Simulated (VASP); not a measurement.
# ZrZn (Pm-3m) in VASP: notebook

ZrZn is run at these levels: PBEsol; tasks: single point, relaxation of cell and atoms.

Program: VASP 6.6.1. These are calculated values, not measurements. Logs are shortened: lines on timing, memory, paths and dates and some standing lists are left out, and cuts for length are marked.

### Step 1. The cell of the first run

The structure is cubic, space group Pm-3m (No. 221). The conventional cell has a = 3.294 Å, b = 3.294 Å, c = 3.294 Å, α = 90.00°, β = 90.00°, γ = 90.00°. Zr (site symmetry m-3m) has 8 Zn at 2.85 Å and 6 Zr at 3.29 Å within 3.8 Å. Within 3.8 Å of Zn (site symmetry m-3m) lie 8 Zr at 2.85 Å and 6 Zn at 3.29 Å.

### Step 2. Single point, PBEsol

INCAR reads:

```
PREC = Accurate
ENCUT = 500
EDIFF = 1E-6
ISMEAR = -1
SIGMA = 0.15
LREAL = False
LASPH = True
NELM = 120
ALGO = Normal
ISIF = 2
LWAVE = False
LCHARG = False
GGA = PS
NBANDS = 19
GGA_COMPAT = False
```

KPOINTS reads:

```
regular mesh
0
Gamma
  12 12 12
```

POSCAR reads:

```
ZrZn
1.0
    3.2940273763      0.0000000000      0.0000000000
    0.0000000000      3.2940273763      0.0000000000
    0.0000000000      0.0000000000      3.2940273763
Zr Zn
1 1
Direct
    0.5000000000      0.5000000000      0.5000000000
    0.0000000000      0.0000000000      0.0000000000
```

Potentials or basis: VASP PAW PBE potentials, release 64 (Zr_sv, Zn).

On the command line:

```console
$ cat potpaw_PBE.64/Zr_sv/POTCAR potpaw_PBE.64/Zn/POTCAR > POTCAR
$ mpirun -np 1 vasp_std > vasp.out
```

OUTCAR:

```text
PREC = Accurate
   ENCUT = 500
   EDIFF = 1E-6
   ISMEAR = -1
   LREAL = False
   LASPH = True
   NELM = 120
   ISIF = 2
   GGA = PS

 ion  position               nearest neighbor table
   1  0.500  0.500  0.500-   2 2.85   2 2.85   2 2.85   2 2.85   2 2.85   2 2.85   2 2.85   2 2.85

   2  0.000  0.000  0.000-   1 2.85   1 2.85   1 2.85   1 2.85   1 2.85   1 2.85   1 2.85   1 2.85

  LATTYP: Found a simple cubic cell.
 ALAT       =     3.2940273763

  Lattice vectors:

 A1 = (   3.2940273763,   0.0000000000,   0.0000000000)
 A2 = (   0.0000000000,   3.2940273763,   0.0000000000)
 A3 = (   0.0000000000,   0.0000000000,   3.2940273763)

Analysis of symmetry for initial positions (statically):
=====================================================================
 Subroutine PRICEL returns:
 Original cell was already a primitive cell.

 Routine SETGRP: Setting up the symmetry group for a
 simple cubic supercell.

 Subroutine GETGRP returns: Found 48 space group operations
 (whereof 48 operations were pure point group operations)
 out of a pool of 48 trial point group operations.

The static configuration has the point symmetry O_h .

Analysis of symmetry for dynamics (positions and initial velocities):
=====================================================================
 Subroutine PRICEL returns:
 Original cell was already a primitive cell.

 Routine SETGRP: Setting up the symmetry group for a
 simple cubic supercell.

 Subroutine GETGRP returns: Found 48 space group operations
 (whereof 48 operations were pure point group operations)
 out of a pool of 48 trial point group operations.

The dynamic configuration has the point symmetry O_h .

 Subroutine INISYM returns: Found 48 space group operations
 (whereof 48 operations are pure point group operations),
 and found     1 'primitive' translations

----------------------------------------------------------------------------------------

                                     Primitive cell

  volume of cell :      35.7422

  direct lattice vectors                    reciprocal lattice vectors
     3.294027376  0.000000000  0.000000000     0.303579748  0.000000000  0.000000000
     0.000000000  3.294027376  0.000000000     0.000000000  0.303579748  0.000000000
     0.000000000  0.000000000  3.294027376     0.000000000  0.000000000  0.303579748

  length of vectors
     3.294027376  3.294027376  3.294027376     0.303579748  0.303579748  0.303579748

  position of ions in fractional coordinates (direct lattice)
     0.500000000  0.500000000  0.500000000
     0.000000000  0.000000000  0.000000000

  ion indices of the primitive-cell ions
   primitive index   ion index
                 1           1
                 2           2

----------------------------------------------------------------------------------------

 KPOINTS: regular mesh

Automatic generation of k-mesh.
 Grid dimensions read from file:
 generate k-points for:   12   12   12

 Generating k-lattice:

  Cartesian coordinates                     Fractional coordinates (reciprocal lattice)
     0.025298312  0.000000000  0.000000000     0.083333333  0.000000000  0.000000000
     0.000000000  0.025298312  0.000000000     0.000000000  0.083333333  0.000000000
     0.000000000  0.000000000  0.025298312     0.000000000  0.000000000  0.083333333

  Length of vectors
     0.025298312  0.025298312  0.025298312

  Shift w.r.t. Gamma in fractional coordinates (k-lattice)
     0.000000000  0.000000000  0.000000000

 Subroutine IBZKPT returns following result:
 ===========================================

 Found     84 irreducible k-points:

 Following reciprocal coordinates:
            Coordinates               Weight
  0.000000  0.000000  0.000000      1.000000
  0.083333  0.000000  0.000000      6.000000
  0.166667  0.000000  0.000000      6.000000
  0.250000  0.000000  0.000000      6.000000
  0.333333  0.000000  0.000000      6.000000
  0.416667  0.000000  0.000000      6.000000
[... 16 lines left out ...]
  0.333333  0.333333  0.000000     12.000000
  0.416667  0.333333  0.000000     24.000000
 [... further k-points ...]
   k-points           NKPTS =     84   k-points in BZ     NKDIM =     84   number of bands    NBANDS=     19
   number of dos      NEDOS =    301   number of ions     NIONS =      2
   total plane-waves  NPLWV =  13824
   dimension x,y,z NGX =    24 NGY =   24 NGZ =   24
   dimension x,y,z NGXF=    48 NGYF=   48 NGZF=   48
   ions per type =               1   1
   NGX,Y,Z   is equivalent  to a cutoff of  12.11, 12.11, 12.11 a.u.
   NGXF,Y,Z  is equivalent  to a cutoff of  24.23, 24.23, 24.23 a.u.
 SYSTEM =  unknown system
   PREC   = accura    normal or accurate (medium, high low for compatibility)
   ISTART =      0    job   : 0-new  1-cont  2-samecut
   ICHARG =      2    charge: 1-file 2-atom 10-const
   ISPIN  =      1    spin polarized calculation?
   LNONCOLLINEAR =      F non collinear calculations
   LSORBIT =      F    spin-orbit coupling
   LASPH  =      T    aspherical Exc in radial PAW
   ENCUT  =  500.0 eV  36.75 Ry    6.06 a.u.   6.01  6.01  6.01*2*pi/ulx,y,z
   NELM   =    120;   NELMIN=  2; NELMDL= -5     # of ELM steps
   EDIFF  = 0.1E-05   stopping-criterion for ELM
   LREAL  =      F    real-space projection
   EDIFFG = 0.1E-04   stopping-criterion for IOM
   NSW    =      0    number of steps for IOM
   IBRION =     -1    ionic relax: 0-MD 1-quasi-New 2-CG
   NFREE  =      0    steps in history (QN), initial steepest desc. (CG)
   ISIF   =      2    stress and relaxation
   ISYM   =      2    0-nonsym 1-usesym 2-fastsym
   POTIM  = 0.5000    time-step for ionic-motion
   TEBEG  =    0.0;   TEEND  =   0.0 temperature during run
   PSTRESS=    0.0 pullay stress
   NELECT =      24.0000    total number of electrons
   NUPDOWN=      -1.0000    fix difference up-down
   EMIN   =  10.00;   EMAX   =-10.00  energy-range for DOS
   EFERMI =   0.00;   METHOD = LEGACY
   ISMEAR =    -1;   SIGMA  =   0.15  broadening in eV -4-tet -1-fermi 0-gaus
   EFERMI_NEDOS =   21; number of points for ismear=-14 and -15
   IALGO  =     38    algorithm
   IMIX   =      4    mixing-type and parameters
     AMIX     =   0.40;   BMIX     =  1.00
     AMIX_MAG =   1.60;   BMIX_MAG =  1.00
  volume/ion in A,a.u.               =      17.87       120.60
  Fermi-wavevector in a.u.,A,eV,Ry     =   1.433567  2.709049 27.961534  2.055115
  Thomas-Fermi vector in A             =   2.553071
   LORBIT       =      0    0 simple, 1 ext, 2 COOP (PROOUT), +10 PAW based schemes
   GGA     = PS    functional components
   LHFCALC =     F    Hartree Fock is set to
   AEXX    =    0.0000 exact exchange contribution
   IVDW    =     0    specifies the selected vdW correction
   LEPSILON=     F    determine dielectric tensor
   LRPA    =     F    only Hartree local field effects (RPA)
 non-spin polarized calculation
  energy-cutoff  :      500.00
  volume of cell :       35.74
 maximum number of plane-waves:       931
   NGX = 13   NGY = 13   NGZ = 13

 number of electron      23.9999963 magnetization

 Free energy of the ion-electron system (eV)
  ---------------------------------------------------
  ext. energy  EPLUGINS =         0.00000000
  ---------------------------------------------------
  free energy    TOTEN  =       -11.29374922 eV

  energy without entropy =      -11.21697000  energy(sigma->0) =      -11.25535961

 E-fermi :   7.0364     XC(G=0): -11.7774

 val. band max:        6.9913969532   @ k =   0.5000   0.3333   0.0000
 cond. band min:       7.1040674510   @ k =   0.5000   0.1667   0.0833
 fundamental gap:      0.1126704978
 Fermi energy:         7.0363841451

 k-point     1 :       0.0000    0.0000    0.0000
  band No.  band energies     occupation
      1     -41.6866      2.00000
      2     -19.5660      2.00000
      3     -19.5660      2.00000
      4     -19.5660      2.00000
      5      -1.0314      2.00000
      6      -0.3774      2.00000
[... 11 lines left out ...]
     18      12.6310      0.00000
     19      18.8190      0.00000

 k-point     2 :       0.0833    0.0000    0.0000
  band No.  band energies     occupation
      1     -41.6842      2.00000
      2     -19.5969      2.00000
      3     -19.5635      2.00000
      4     -19.5635      2.00000
      5      -0.9086      2.00000
      6      -0.3672      2.00000
[... 11 lines left out ...]
     18      13.1671      0.00000
     19      19.1925      0.00000

 k-point     3 :       0.1667    0.0000    0.0000
  band No.  band energies     occupation
      1     -41.6776      2.00000
      2     -19.6803      2.00000
      3     -19.5566      2.00000
      4     -19.5566      2.00000
      5      -0.5576      2.00000
      6      -0.3394      2.00000
[... 11 lines left out ...]
     18      14.2113      0.00000
     19      18.6355      0.00000

 k-point     4 :       0.2500    0.0000    0.0000
  band No.  band energies     occupation
      1     -41.6686      2.00000
      2     -19.7921      2.00000
      3     -19.5471      2.00000
      4     -19.5471      2.00000
      5      -0.3012      2.00000
      6      -0.2488      2.00000
[... 11 lines left out ...]
     18      15.3980      0.00000
     19      17.5152      0.00000

 k-point     5 :       0.3333    0.0000    0.0000
  band No.  band energies     occupation
      1     -41.6596      2.00000
      2     -19.9018      2.00000
      3     -19.5376      2.00000
      4     -19.5376      2.00000
      5      -0.2627      2.00000
      6      -0.1572      2.00000
[... 11 lines left out ...]
     18      16.6563      0.00000
     19      16.6563      0.00000
[... 334 lines left out ...]
      2     -19.9468      2.00000
      3     -19.7409      2.00000
      4     -19.5102      2.00000
      5      -0.2514      2.00000
      6      -0.2289      2.00000
[... 11 lines left out ...]
     18      16.4198      0.00000
     19      17.5012      0.00000

 k-point    22 :       0.5000    0.2500    0.0000
  band No.  band energies     occupation
      1     -41.6334      2.00000
      2     -19.9744      2.00000
      3     -19.7373      2.00000
      4     -19.5076      2.00000
      5      -0.2430      2.00000
      6      -0.2416      2.00000
[... 11 lines left out ...]
     18      15.8725      0.00000
     19      17.5639      0.00000

 k-point    23 :       0.3333    0.3333    0.0000
  band No.  band energies     occupation
      1     -41.6335      2.00000
      2     -19.8615      2.00000
      3     -19.8481      2.00000
      4     -19.5074      2.00000
      5      -0.2875      2.00000
      6      -0.2476      2.00000
[... 11 lines left out ...]
     18      16.4364      0.00000
     19      17.0836      0.00000

 k-point    24 :       0.4167    0.3333    0.0000
  band No.  band energies     occupation
      1     -41.6271      2.00000
      2     -19.9298      2.00000
      3     -19.8431      2.00000
      4     -19.4999      2.00000
      5      -0.3118      2.00000
      6      -0.2701      2.00000
[... 11 lines left out ...]
     18      15.7555      0.00000
     19      16.8108      0.00000

 [... further k-points ...]

------------------------ aborting loop because EDIFF is reached ----------------------------------------

  FORCE on cell =-STRESS in cart. coord.  units (eV):
  Direction    XX          YY          ZZ          XY          YZ          ZX
  --------------------------------------------------------------------------------------
  -------------------------------------------------------------------------------------
  Total        0.0584511      0.0584511      0.0584511      0.0000000      0.0000000     -0.0000000
  in kB        2.6201244      2.6201244      2.6201244      0.0000000      0.0000000     -0.0000000
  external PRESSURE =       2.6201244 kB  Pullay stress =       0.0000000 kB

 VOLUME and BASIS-vectors are now :
 -----------------------------------------------------------------------------
  energy-cutoff  :      500.00
  volume of cell :       35.74
      direct lattice vectors                 reciprocal lattice vectors
     3.294027376  0.000000000  0.000000000     0.303579748  0.000000000  0.000000000
     0.000000000  3.294027376  0.000000000     0.000000000  0.303579748  0.000000000
     0.000000000  0.000000000  3.294027376     0.000000000  0.000000000  0.303579748

 POSITION                                       TOTAL-FORCE (eV/Angst)
 -----------------------------------------------------------------------------------
      1.64701      1.64701      1.64701         0.000000      0.000000      0.000000
      0.00000      0.00000      0.00000         0.000000      0.000000      0.000000
 -----------------------------------------------------------------------------------
    total drift:                                0.000000      0.000000     -0.000000

  FREE ENERGIE OF THE ION-ELECTRON SYSTEM (eV)
  ---------------------------------------------------
  free  energy   TOTEN  =       -11.2937492245 eV

  energy  without entropy=      -11.2169699993  energy(sigma->0) =      -11.25535961
```

Wall time 28 s (1 thread of Intel Xeon (Emerald Rapids), shared host); peak memory 0.18 GiB.

What came out:

```
Free energy            : -11.2937 eV
Pressure               : 0.3 GPa
Band gap on the k mesh : zero (bands 12 and 13 overlap by 0.35 eV)
```

Caveat: the PAW data sets were made with another functional, which shifts forces and pressure a little.

### Step 3. Relaxation of cell and atoms, PBEsol

INCAR reads:

```
SYSTEM = ZrZn
PREC = Accurate
ENCUT = 500
EDIFF = 1E-7
ISMEAR = -1
SIGMA = 0.15
LREAL = .False.
LASPH = .True.
NELM = 120
ALGO = Normal
ISIF = 3
LWAVE = .False.
LCHARG = .False.
GGA = PS
IBRION = 2
NSW = 80
EDIFFG = -0.001
GGA_COMPAT = .False.
NELMIN = 4
```

KPOINTS reads:

```
regular mesh
0
Gamma
  12 12 12
  0 0 0
```

POSCAR reads:

```
ZrZn
1.0
    3.2923369578      0.0000000000      0.0000000000
    0.0000000000      3.2923369578      0.0000000000
    0.0000000000      0.0000000000      3.2923369578
Zr Zn
1 1
Direct
    0.5000000000      0.5000000000      0.5000000000
    0.0000000000      0.0000000000      0.0000000000
```

Potentials or basis: VASP PAW PBE potentials, release 64 (Zr_sv, Zn).

On the command line:

```console
$ cat potpaw_PBE.64/Zr_sv/POTCAR potpaw_PBE.64/Zn/POTCAR > POTCAR
$ mpirun -np 1 vasp_std > vasp.out
```

Wall time 45 s (1 thread of Intel Xeon (Emerald Rapids), shared host); peak memory 0.18 GiB.

The run converged. Its results:

```
Free energy                           : -11.2938 eV
Relaxed volume                        : 17.91 Å³/atom
Relaxed cell                          : a = 3.296 Å, b = 3.296 Å, c = 3.296 Å, α = 90.00°, β = 90.00°, γ = 90.00°
Space group after relaxing (to 0.1 Å) : Pm-3m (No. 221)
Energy gained by relaxing             : 0.1 meV/atom
Ionic steps                           : 3
Pressure after relaxing               : 0.0 GPa
Band gap on the k mesh                : zero (bands 12 and 13 overlap by 0.35 eV)
```

The path:
| step | energy change (eV) | largest force (eV/Å) | pressure (GPa) | volume (Å³) |
| --- | --- | --- | --- | --- |
| 1 | 0.0000 | 0.0000 | 0.42 | 35.69 |
| 2 | 0.0000 | 0.0000 | -0.35 | 35.93 |
| 3 | -0.0002 | 0.0000 | 0.01 | 35.82 |

Final structure:
```cif
data_structure
_symmetry_space_group_name_H-M 'P 1'
_symmetry_Int_Tables_number 1
_cell_length_a 3.2963
_cell_length_b 3.2963
_cell_length_c 3.2963
_cell_angle_alpha 90.000
_cell_angle_beta 90.000
_cell_angle_gamma 90.000
_cell_volume 35.82
loop_
_atom_site_label
_atom_site_type_symbol
_atom_site_fract_x
_atom_site_fract_y
_atom_site_fract_z
_atom_site_occupancy
Zr1 Zr 0.50000 0.50000 0.50000 1
Zn1 Zn 0.00000 0.00000 0.00000 1
```

Levels at points of the mesh, in eV from the Fermi level:
| k point | band 9 | band 10 | band 11 | band 12 | band 13 | band 14 | band 15 | band 16 |
| --- | --- | --- | --- | --- | --- | --- | --- | --- |
| (0.00, 0.00, 0.00) | -7.04 | -7.04 | -0.94 | -0.94 | 3.58 | 3.58 | 3.58 | 5.59 |
| (0.50, 0.00, 0.00) | -7.00 | -4.29 | -4.19 | -0.66 | 0.68 | 0.68 | 3.64 | 5.29 |
| (0.50, 0.50, 0.00) | -6.81 | -4.48 | -0.43 | -0.27 | -0.27 | 2.12 | 2.12 | 4.99 |
| (0.50, 0.50, 0.50) | -6.81 | -2.86 | -2.86 | -2.86 | 0.42 | 5.14 | 5.14 | 6.00 |

Caveat: the PAW data sets were made with another functional, which shifts forces and pressure a little. Zero-point motion and thermal expansion aren't in these numbers.

The gap in the log of VASP goes by the Fermi energy; the results here count the filled bands.